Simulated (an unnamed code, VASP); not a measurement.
# C (Diamond): VASP beside the unnamed code, part 3 of 3

One calculation is typed for both programs; each brings its own data sets. How far apart do they land? The cell is taken from a series of runs on this material, whose earlier steps may have relaxed, scaled, displaced or heated it; both programs get it as it stands.

VASP 6.6.1 and the unnamed code.

So far: The starting structure; the unnamed code: dielectric response, PBEsol, pair 1; VASP: dielectric response, PBEsol, pair 1; Comparison.

## 5. The unnamed code: dielectric response, PBEsol, pair 2

Level of this step: the unnamed code beside VASP: Kohn-Sham DFT, plane waves, PBEsol (unnamed code).

The response to a field tests empty states and converges slowly with the mesh. The cell compared in this pair holds 11.34 Å³, against 11.22 Å³ for the pair before.

The cell is taken from a series of runs on this material, whose earlier steps may have relaxed, scaled, displaced or heated it; both programs get it as it stands.

input.yaml

```yaml
crystal:
  lattice:
    - [0.0, 1.78337, 1.78337]
    - [1.78337, 0.0, 1.78337]
    - [1.78337, 1.78337, 0.0]
  atoms:
    - { symbol: C, position: [0.0, 0.0, 0.0] }
    - { symbol: C, position: [0.25, 0.25, 0.25] }
kpoints:
  mp_grid: { grid: [11, 11, 11] }
scf:
  occupations: { method: fixed }
hamiltonian:
  xc: pbesol
  pseudopotentials: { kind: paw, paw: { folder: soft_1 }, xc_functional: pbe }
dielectric: {}
```

The run is started by

```sh
dft run input.yaml --threads 4 --pin off --max-ram 8192MiB --backend cpu --events-out ev --progress --plain --runs-dir out
```

Numbers of over 12 decimals in the logs are rounded to 6 here.

What it wrote:

```text
[...]
Crystal: 2 atoms, lattice volume = 11.344 Å³
Basis set: ecut = 420 eV, 229 PW (Γ), exchange–correlation on 40×40×40 points (8 copies of the dense FFT grid, shifted against one another)
Bands: 8, of which v1, the nominal top of the filled ones, is band 4 counted from 1 (3 counted from 0)
Symmetry: 48 space group operations
k-points: 126 of 1331 (irreducible under 8 space group operations, time reversal used)
[...]
5.884760     0.000000    -0.000000
        0.000000     5.884760    -0.000000
       -0.000000    -0.000000     5.884760
  Born effective charges Z* (e; rows j = field, columns β = displacement):
    site 0:
        -0.00000   -0.00000   -0.00000
        -0.00000    0.00000    0.00000
        -0.00000    0.00000    0.00000
    site 1:
         0.00000    0.00000    0.00000
         0.00000   -0.00000    0.00000
         0.00000   -0.00000   -0.00000
  Z* charge neutrality: 5.003e-4 e pre-enforcement
[...]
[key lines of the parts left out:]
SCF converged after 8 iterations
Free energy (F): -493.335625 eV
Fermi energy:    13.320682 eV
```

It took 4.3 s on 4 threads of Arm Neoverse V2, shared host; peak memory 0.36 GiB.

## 6. VASP: dielectric response, PBEsol, pair 2

The same cell, functional and mesh now go to VASP, with its own data sets.

INCAR

```
SYSTEM = C
PREC = Accurate
ENCUT = 520
EDIFF = 1E-08
NELM = 120
ISMEAR = 0
SIGMA = 0.01
LREAL = .FALSE.
ALGO = Normal
GGA = PS
NBANDS = 10
LORBIT = 11
LWAVE = .FALSE.
LCHARG = .FALSE.
ISIF = 2
LEPSILON = .TRUE.
LASPH = .TRUE.
GGA_COMPAT = .FALSE.
EFERMI = MIDGAP
KPAR = 2
```

POSCAR

```
C
1.0
    0.0000000000      1.7833700000      1.7833700000
    1.7833700000      0.0000000000      1.7833700000
    1.7833700000      1.7833700000      0.0000000000
C
2
Direct
    0.0000000000      0.0000000000      0.0000000000
    0.2500000000      0.2500000000      0.2500000000
```

KPOINTS

```
Automatic mesh
0
Gamma
11 11 11
0 0 0
```

The projector-augmented-wave data sets are C (PBE family, release 64).

The run is started by

```sh
mpirun -np 2 vasp_std
```

What it wrote:

```text
[banner, memory and clock lines left out]
running    2 mpi-ranks, on    1 nodes
[...]
[... a notice as in an earlier step ...]

 LDA part: xc-table for (Slater+PW92), standard interpolation
 POSCAR, INCAR and KPOINTS ok, starting setup
[...]
entering main loop
       N       E                     dE             d eps       ncg     rms          rms(c)
DAV:   1    -0.290880225881E+00   -0.29088E+00   -0.49630E+03  1136   0.797E+02
DAV:   2    -0.195333605830E+02   -0.19242E+02   -0.18693E+02  1556   0.125E+02
DAV:   3    -0.199107678094E+02   -0.37741E+00   -0.37665E+00  1304   0.143E+01
DAV:   4    -0.199116768507E+02   -0.90904E-03   -0.90901E-03  1236   0.749E-01
[...]
DAV:  11    -0.192488286449E+02    0.14412E-06   -0.70596E-08  1412   0.249E-03    0.473E-04
DAV:  12    -0.192488286290E+02    0.15920E-07   -0.26461E-09   772   0.560E-04    0.911E-05
DAV:  13    -0.192488286303E+02   -0.12935E-08   -0.22595E-10   598   0.133E-04
   1 F= -.19248829E+02 E0= -.19248829E+02  d E =0.000000E+00
[...]
change of polarisation eV/A/(eV/A) component  2 :     0.085     0.307    -0.006
 dielectric tensor                  component  2 :     1.357     5.891    -0.102
 Linear response to external field, progress :
  Direction:   3
       N       E                     dE             d eps       ncg     rms          rms(c)
RMM:   1    -0.154360944858E+00   -0.15436E+00   -0.56692E-01  5492   0.210E+00
RMM:   2    -0.157947517826E+00   -0.35866E-02   -0.86269E-04  3984   0.238E-01    0.710E-01
RMM:   3    -0.156468042252E+00    0.14795E-02   -0.76328E-04  4002   0.215E-01    0.418E-01
RMM:   4    -0.163195212450E+00   -0.67272E-02   -0.11205E-03  3988   0.267E-01    0.367E-02
RMM:   5    -0.163807375805E+00   -0.61216E-03   -0.14533E-05  4061   0.300E-02    0.290E-03
RMM:   6    -0.163822045186E+00   -0.14669E-04   -0.60027E-08  4194   0.226E-03    0.159E-03
RMM:   7    -0.163828438277E+00   -0.63931E-05   -0.30057E-08  4134   0.175E-03    0.959E-05
RMM:   8    -0.163829051331E+00   -0.61305E-06   -0.93309E-11  3651   0.813E-05    0.259E-05
RMM:   9    -0.163829065075E+00   -0.13745E-07   -0.74092E-13  2166   0.325E-05    0.217E-06
 change of polarisation eV/A/(eV/A) component  3 :     0.013     0.066     0.307
 dielectric tensor                  component  3 :     0.203     1.053     5.891
 Born effective charges drift removed
```

From OUTCAR (step 6):

```text
  Total       -0.2658509     -0.2658509     -0.2658509     -0.0000000     -0.0000000      0.0000000
  in kB      -37.5486499    -37.5486499    -37.5486499     -0.0000000     -0.0000000      0.0000000
  external PRESSURE =     -37.5486499 kB  Pullay stress =       0.0000000 kB

 POSITION                                       TOTAL-FORCE (eV/Angst)
 -----------------------------------------------------------------------------------
      0.00000      0.00000      0.00000         0.000000      0.000000     -0.000000
      0.89168      0.89168      0.89168        -0.000000      0.000000      0.000000
 -----------------------------------------------------------------------------------
    total drift:                                0.000000      0.000000      0.000000

 MACROSCOPIC STATIC DIELECTRIC TENSOR (including local field effects in DFT)
 ------------------------------------------------------
           5.891435     0.000000    -0.000000
           0.000000     5.891435     0.000000
          -0.000000     0.000000     5.891435
 ------------------------------------------------------

[... 1 part as in an earlier step ...]

[... 1 further part left out ...]
```

## 7. Differences

The two programs side by side:

| quantity | unnamed code | VASP | difference |
| --- | --- | --- | --- |
| ε∞ xx | 5.88 | 5.89 | -0.11 % |
| ε∞ yy | 5.88 | 5.89 | -0.11 % |
| ε∞ zz | 5.88 | 5.89 | -0.11 % |

## 8. Summary of results

| Property | Result |
| --- | --- |
| difference in ε∞ xx (dielectric response, PBEsol, pair 1) | -0.11 % |
| difference in ε∞ xx (dielectric response, PBEsol, pair 2) | -0.11 % |

In words: The difference in ε∞ xx is -0.11 % (dielectric response, PBEsol, pair 2), within the 5 % picked in this series as the mark of a large difference. Such differences can come from data sets, numerical settings and the points named under the comparisons, not from the functional's error against experiment.

[Lines on the potential files, build, host, timing and source positions are cut from VASP's logs without a mark.]

[Logs are printed without paths, hosts, clocks, repeated set-up lines and the standing remarks that a program may print on its own settings, such as how far it seeks lower states.]

[Hosts, paths, dates, database ids (printed as entryN), source tags and the programs' standing remarks are cut or masked in the printed files.]

[VASP runs that did not converge can be left out without a line of their own.]
